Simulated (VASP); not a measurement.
# Ti3Nb: single point with PBEsol

The system is Ti3Nb.

```
Ti Nb
1.0
     4.07092    0.00000    0.00000
     0.00000    4.07092    0.00000
     0.00000    0.00000    4.07092
Ti Nb
3 1
Direct
  0.00000 0.50000 0.50000
  0.50000 0.00000 0.50000
  0.50000 0.50000 0.00000
  0.00000 0.00000 0.00000
```

The cell comes from a database or a generator and needn't be the stable form of this composition.

| Item | Value |
| --- | --- |
| Program | VASP 6.6.1 |
| Task | single point |
| Functional | PBEsol |
| Potentials or basis | VASP PAW PBE potentials, release 64 (Ti_sv, Nb_sv) |
| Cutoff | 520 eV |
| k mesh | 4 × 4 × 4 |
| Occupations | methfessel-paxton, width 0.05 eV |
| Spin | no spin polarisation |

```yaml
Pressure: -0.2 GPa
Band_gap_on_the_k_mesh: none (metal or under the smearing width)
```

Levels at points of the mesh, in eV from the Fermi level:
| k point | band 20 | band 21 | band 22 | band 23 | band 24 | band 25 | band 26 | band 27 | band 28 | band 29 |
| --- | --- | --- | --- | --- | --- | --- | --- | --- | --- | --- |
| (0.00, 0.00, 0.00) | -2.67 | -2.31 | -2.31 | -2.31 | 0.75 | 0.75 | 0.75 | 2.64 | 2.64 | 3.25 |
| (0.50, 0.00, 0.00) | -1.56 | -1.29 | -0.91 | -0.91 | -0.69 | -0.30 | -0.30 | 1.04 | 1.13 | 2.04 |
| (0.50, 0.50, 0.00) | -1.94 | -0.88 | -0.88 | -0.66 | -0.43 | -0.29 | -0.17 | -0.11 | -0.11 | 1.65 |
| (0.50, 0.50, 0.50) | -2.65 | 0.34 | 0.34 | 0.62 | 0.62 | 0.62 | 0.68 | 0.69 | 0.69 | 0.69 |

Run time: 13 s on 1 thread of Intel(R) Xeon(R) 6975P-C (Granite Rapids), with other jobs on the host, peak memory 0.17 GiB.

Caveat: the k mesh is coarse (spacing up to 0.39 Å⁻¹), so the values aren't converged; the PAW data sets were made with another functional, which shifts forces and pressure a little.
